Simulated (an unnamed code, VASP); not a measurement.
## CdO (Monteponite) in two plane-wave programs

One calculation is typed for both programs; each brings its own data sets and cutoff. How far apart do they land?

Calculated with the unnamed code; plane waves, with VASP 6.6.1 beside it; single point at PBE.

## Step 1: Starting point

It takes space group Fm-3m (No. 225, cubic). Conventional cell: a = 4.699 Å, b = 4.699 Å, c = 4.699 Å, α = 90.00°, β = 90.00°, γ = 90.00°. Nearest to O lie 6 Cd at 2.35 Å. Nearest to Cd lie 6 O at 2.35 Å. Farther neighbours and most contacts between anions are not listed.

Structure file:

```xyz
12
Lattice="2.3495 4.6990 2.3495 4.6990 -2.3495 -2.3495 -2.3495 4.6990 -2.3495" Properties=species:S:1:pos:R:3 pbc="T T T"
O     4.6990    2.3495    0.0000
Cd    2.3495    0.0000   -2.3495
Cd    0.0000    2.3495   -2.3495
Cd    2.3495    4.6990   -2.3495
Cd    0.0000    0.0000    0.0000
Cd    2.3495    2.3495    0.0000
Cd    0.0000    4.6990    0.0000
O     2.3495    4.6990    0.0000
O     2.3495    2.3495   -2.3495
O     0.0000    7.0485    0.0000
O     0.0000    4.6990   -2.3495
O     0.0000    2.3495    0.0000
```

## Step 2: VASP: single point, PBE

With cell and atoms fixed, the geometry can't cause a difference; cores, projectors, grids and the points listed under the comparison can.

Lines of VASP's logs that name or quote its potential files are left out.

File INCAR:

```
SYSTEM = CdO
PREC = Accurate
ENCUT = 400
EDIFF = 1E-06
NELM = 100
ISMEAR = 0
SIGMA = 0.05
LREAL = .FALSE.
ALGO = Normal
GGA = PE
NBANDS = 66
LWAVE = .FALSE.
LCHARG = .FALSE.
KPAR = 8
ICORELEVEL = 1
```

File POSCAR:

```
CdO
1.0
    2.3495000000      4.6990000000      2.3495000000
    4.6990000000     -2.3495000000     -2.3495000000
   -2.3495000000      4.6990000000     -2.3495000000
O Cd O
1 6 5
Direct
    0.7500000000      0.6666666667      0.0833333333
    0.0000000000      0.6666666667      0.3333333333
    0.0000000000      0.3333333333      0.6666666667
    0.5000000000      0.6666666667      0.8333333333
    0.0000000000      0.0000000000      0.0000000000
    0.5000000000      0.3333333333      0.1666666667
    0.5000000000      0.0000000000      0.5000000000
    0.7500000000      0.3333333333      0.4166666667
    0.2500000000      0.6666666667      0.5833333333
    0.7500000000      0.0000000000      0.7500000000
    0.2500000000      0.3333333333      0.9166666667
    0.2500000000      0.0000000000      0.2500000000
```

File KPOINTS:

```
Automatic mesh
0
Gamma
4 5 5
0 0 0
```

Potentials, in the order of the species: O, Cd and O (PBE family, release 64).

Command:

```
> mpirun -np 8 vasp_std
```

Numbers of over 12 decimals in the logs are rounded to 6 here.

Output:

```text
[banner, memory and clock lines left out]
running    8 mpi-ranks, on    1 nodes
 distrk:  each k-point on    1 cores,    8 groups
 distr:  one band on    1 cores,    1 groups

 POSCAR found type information on POSCAR O CdO
 POSCAR found :  3 types and      12 ions
|                                                                             |
|           W    W    AA    RRRRR   N    N  II  N    N   GGGG   !!!           |
|           W    W   A  A   R    R  NN   N  II  NN   N  G    G  !!!           |
|           W    W  A    A  R    R  N N  N  II  N N  N  G       !!!           |
|           W WW W  AAAAAA  RRRRR   N  N N  II  N  N N  G  GGG   !            |
|           WW  WW  A    A  R   R   N   NN  II  N   NN  G    G                |
|           W    W  A    A  R    R  N    N  II  N    N   GGGG   !!!           |
|                                                                             |
|     For optimal performance we recommend to set                             |
|       NCORE = 2 up to number-of-cores-per-socket                            |
|     NCORE specifies how many cores store one orbital (NPAR=cpu/NCORE).      |
|     This setting can greatly improve the performance of VASP for DFT.       |
|     The default, NCORE=1 might be grossly inefficient on modern             |
|     multi-core architectures or massively parallel machines. Do your        |
|     Unfortunately you need to use the default for GW and RPA                |
|     calculations (for HF NCORE is supported but not extensively tested      |
|     yet).                                                                   |
|                                                                             |

 LDA part: xc-table for (Slater+PW92), standard interpolation
 POSCAR, INCAR and KPOINTS ok, starting setup
 FFT: planning ... GRIDC
 FFT: planning ... GRID_SOFT
 FFT: planning ... GRID
 WAVECAR not read
 entering main loop
       N       E                     dE             d eps       ncg     rms          rms(c)
DAV:   1     0.891821981378E+03    0.89182E+03   -0.51338E+04  4428   0.139E+03
DAV:   2     0.943750207527E+01   -0.88238E+03   -0.84647E+03  4662   0.418E+02
DAV:   3    -0.560112040774E+02   -0.65449E+02   -0.64632E+02  4976   0.119E+02
DAV:   4    -0.569156297234E+02   -0.90443E+00   -0.90229E+00  4782   0.143E+01
DAV:   5    -0.569227899688E+02   -0.71602E-02   -0.71546E-02  4894   0.106E+00    0.259E+01
DAV:   6    -0.462612961036E+02    0.10661E+02   -0.40621E+01  6872   0.535E+01    0.220E+01
DAV:   7    -0.464211556901E+02   -0.15986E+00   -0.63207E+00  4432   0.131E+01    0.122E+01
DAV:   8    -0.463427930812E+02    0.78363E-01   -0.13368E+00  4652   0.524E+00    0.273E+00
DAV:   9    -0.462556958403E+02    0.87097E-01   -0.25113E-01  5880   0.290E+00    0.464E-01
DAV:  10    -0.462577010046E+02   -0.20052E-02   -0.22483E-02  4456   0.753E-01    0.180E-01
DAV:  11    -0.462579077006E+02   -0.20670E-03   -0.26224E-03  4904   0.206E-01    0.141E-01
DAV:  12    -0.462578347614E+02    0.72939E-04   -0.30044E-04  4960   0.959E-02    0.178E-02
DAV:  13    -0.462578338355E+02    0.92583E-06   -0.30793E-05  4494   0.230E-02    0.253E-03
DAV:  14    -0.462578340180E+02   -0.18248E-06   -0.58511E-07  3102   0.416E-03
   1 F= -.46257834E+02 E0= -.46257242E+02  d E =-.118360E-02
```

OUTCAR, selected parts (step 2):

```text
ion  position               nearest neighbor table
   1  0.750  0.667  0.083-   5 2.35   3 2.35   4 2.35   2 2.35   7 2.35   6 2.35
   2  0.000  0.667  0.333-  12 2.35   9 2.35  10 2.35  11 2.35   1 2.35   8 2.35   5 3.32   3 3.32
                             3 3.32   7 3.32   4 3.32   4 3.32   6 3.32   7 3.32   5 3.32   5 3.32
   3  0.000  0.333  0.667-  10 2.35   8 2.35   1 2.35  11 2.35  12 2.35   9 2.35   5 3.32   2 3.32
                             2 3.32   7 3.32   6 3.32   4 3.32   6 3.32   7 3.32   5 3.32   5 3.32
   4  0.500  0.667  0.833-  10 2.35   8 2.35   9 2.35   1 2.35  12 2.35  11 2.35   7 3.32   6 3.32
                             6 3.32   5 3.32   5 3.32   2 3.32   3 3.32   2 3.32   7 3.32   7 3.32
   5  0.000  0.000  0.000-   1 2.35  11 2.35   9 2.35  10 2.35   8 2.35  12 2.35   3 3.32   2 3.32
                             4 3.32   6 3.32   7 3.32   4 3.32   6 3.32   7 3.32   3 3.32   3 3.32
   6  0.500  0.333  0.167-  12 2.35   9 2.35  10 2.35  11 2.35   8 2.35   1 2.35   7 3.32   4 3.32
                             4 3.32   5 3.32   3 3.32   2 3.32   3 3.32   5 3.32   7 3.32   7 3.32
   7  0.500  0.000  0.500-   8 2.35   9 2.35   1 2.35  10 2.35  11 2.35  12 2.35   6 3.32   4 3.32
                             2 3.32   3 3.32   5 3.32   2 3.32   3 3.32   5 3.32   6 3.32   6 3.32
   8  0.750  0.333  0.417-   7 2.35   4 2.35   5 2.35   6 2.35   3 2.35   2 2.35
   9  0.250  0.667  0.583-   7 2.35   4 2.35   5 2.35   6 2.35   2 2.35   3 2.35
  10  0.750  0.000  0.750-   3 2.35   4 2.35   2 2.35   5 2.35   6 2.35   7 2.35
  11  0.250  0.333  0.917-   5 2.35   3 2.35   2 2.35   6 2.35   7 2.35   4 2.35
  12  0.250  0.000  0.250-   2 2.35   6 2.35   4 2.35   5 2.35   3 2.35   7 2.35

  LATTYP: Found a base centered monoclinic cell.
 ALAT       =     5.7550761507
 B/A-ratio  =     1.7320508076
 C/A-ratio  =     1.0000000000
 COS(beta)  =    -0.3333333333

 Subroutine GETGRP returns: Found  4 space group operations
 (whereof  1 operations were pure point group operations)

The static configuration has the point symmetry C_1 .
 The point group associated with its full space group is C_2h.

 Found     33 irreducible k-points:

   k-points           NKPTS =     33   k-points in BZ     NKDIM =     33   number of bands    NBANDS=     66

   dimension x,y,z NGX =    40 NGY =   40 NGZ =   40
   dimension x,y,z NGXF=    80 NGYF=   80 NGZF=   80

   ENCUT  =  400.0 eV  29.40 Ry    5.42 a.u.   9.39  9.39  9.39*2*pi/ulx,y,z

   NELECT =     108.0000    total number of electrons

 k-points in reciprocal lattice and weights: Automatic mesh
   0.00000000  0.00000000  0.00000000       0.010
   0.25000000  0.00000000  0.00000000       0.020
   0.50000000  0.00000000  0.00000000       0.010
   0.00000000  0.20000000  0.00000000       0.020
   0.25000000  0.20000000 -0.00000000       0.040
   0.50000000  0.20000000  0.00000000       0.020
   0.00000000  0.40000000  0.00000000       0.020
   0.25000000  0.40000000  0.00000000       0.040
   0.50000000  0.40000000  0.00000000       0.020
[...]
0.50000000 -0.20000000  0.40000000       0.020
  -0.25000000 -0.20000000  0.40000000       0.020

 the core state eigenenergies are
   1-  1s   -502.8254
   2-  1s -26511.7777  2s  -3928.9206  2p  -3524.1715  3s   -725.9281  3p   -593.2166
       3d   -385.6504  4s    -98.3677  4p    -59.4692
   3-  1s -26511.7777  2s  -3928.9206  2p  -3524.1715  3s   -725.9281  3p   -593.2166
       3d   -385.6504  4s    -98.3677  4p    -59.4692
   4-  1s -26511.7777  2s  -3928.9206  2p  -3524.1715  3s   -725.9281  3p   -593.2166
       3d   -385.6504  4s    -98.3677  4p    -59.4692
   5-  1s -26511.7777  2s  -3928.9206  2p  -3524.1715  3s   -725.9281  3p   -593.2166
       3d   -385.6504  4s    -98.3677  4p    -59.4692
   6-  1s -26511.7777  2s  -3928.9206  2p  -3524.1715  3s   -725.9281  3p   -593.2166
       3d   -385.6504  4s    -98.3677  4p    -59.4692
   7-  1s -26511.7777  2s  -3928.9206  2p  -3524.1715  3s   -725.9281  3p   -593.2166
       3d   -385.6504  4s    -98.3677  4p    -59.4692
   8-  1s   -502.8253
   9-  1s   -502.8254
  10-  1s   -502.8253
  11-  1s   -502.8254
  12-  1s   -502.8254

 E-fermi :   2.0562

 k-point     1 :       0.0000    0.0000    0.0000
  band No.  band energies     occupation
    ...
     51       1.2899      2.00000
     52       1.2899      2.00000
     53       1.6065      2.00000
     54       2.0340      1.46964
     55       2.0342      1.46695
     56       6.4856      0.00000
     57       8.3158      0.00000
     58       8.3158      0.00000
     59       8.3986      0.00000
     60       8.3986      0.00000
    ...

 k-point     2 :       0.2500    0.0000    0.0000
  band No.  band energies     occupation
    ...
     50       1.0013      2.00000
     51       1.2479      2.00000
     52       1.2479      2.00000
     53       1.8440      2.00000
     54       1.8441      2.00000
     55       2.9811      0.00000
     56       5.9638      0.00000
     57       8.3291      0.00000
     58       8.3291      0.00000
     59       8.3867      0.00000
    ...

 k-point     3 :       0.5000    0.0000    0.0000
  band No.  band energies     occupation
    ...
     50       1.1342      2.00000
     51       1.3857      2.00000
     52       1.3857      2.00000
     53       1.3858      2.00000
     54       1.3858      2.00000
     55       4.6559      0.00000
     56       4.6559      0.00000
     57       8.3582      0.00000
     58       8.3582      0.00000
     59       8.3582      0.00000
    ...

  Total        2.8526131      2.8474255      2.8526131      0.0130433      0.0130433      0.0071244
  in kB       29.3660718     29.3126689     29.3660718      0.1342732      0.1342734      0.0733421
  external PRESSURE =      29.3482708 kB  Pullay stress =       0.0000000 kB

  energy-cutoff  :      400.00
  volume of cell :      155.64
      direct lattice vectors                 reciprocal lattice vectors
     2.349500000  4.699000000  2.349500000     0.106405618  0.106405618  0.106405618
     4.699000000 -2.349500000 -2.349500000     0.141874158  0.000000000 -0.141874158
    -2.349500000  4.699000000 -2.349500000    -0.035468539  0.106405618 -0.177342697

 POSITION                                       TOTAL-FORCE (eV/Angst)
 -----------------------------------------------------------------------------------
      4.69900      2.34950     -0.00000         0.000000     -0.000000     -0.000000
      2.34950     -0.00000     -2.34950         0.000005     -0.000009      0.000005
     -0.00000      2.34950     -2.34950         0.000159      0.000006     -0.000162
      2.34950      4.69900     -2.34950        -0.000005      0.000009     -0.000005
      0.00000      0.00000      0.00000        -0.000162      0.000006      0.000159
      2.34950      2.34950      0.00000         0.000162     -0.000006     -0.000159
      0.00000      4.69900      0.00000        -0.000159     -0.000006      0.000162
      2.34950      4.69900      0.00000        -0.000098     -0.000000      0.000098
      2.34950      2.34950     -2.34950         0.000000     -0.000000     -0.000000
      0.00000      7.04850      0.00000         0.000098      0.000000     -0.000098
     -0.00000      4.69900     -2.34950        -0.000100     -0.000000      0.000100
      0.00000      2.34950      0.00000         0.000100      0.000000     -0.000100
 -----------------------------------------------------------------------------------
    total drift:                                0.000002     -0.000002      0.000000

  FREE ENERGIE OF THE ION-ELECTRON SYSTEM (eV)
  ---------------------------------------------------
  free  energy   TOTEN  =       -46.2578340180 eV

  energy  without entropy=      -46.2566504229  energy(sigma->0) =      -46.25724222

[... 3 further parts left out ...]
```

The k-mesh is coarse for a metal. These are scalar-relativistic Kohn-Sham levels of the ground state, with no core hole, so they are not binding energies.

(Part 1 of 2 ends here.)

[Lines on the potential files, build, host, timing and source positions are cut from VASP's logs without a mark.]

[Logs are printed without paths, hosts, clocks, repeated set-up lines and the standing remarks that a program may print on its own settings, such as how far it seeks lower states.]

[Hosts, paths, dates, database ids (printed as entryN), source tags and the programs' standing remarks are cut or masked in the printed files.]
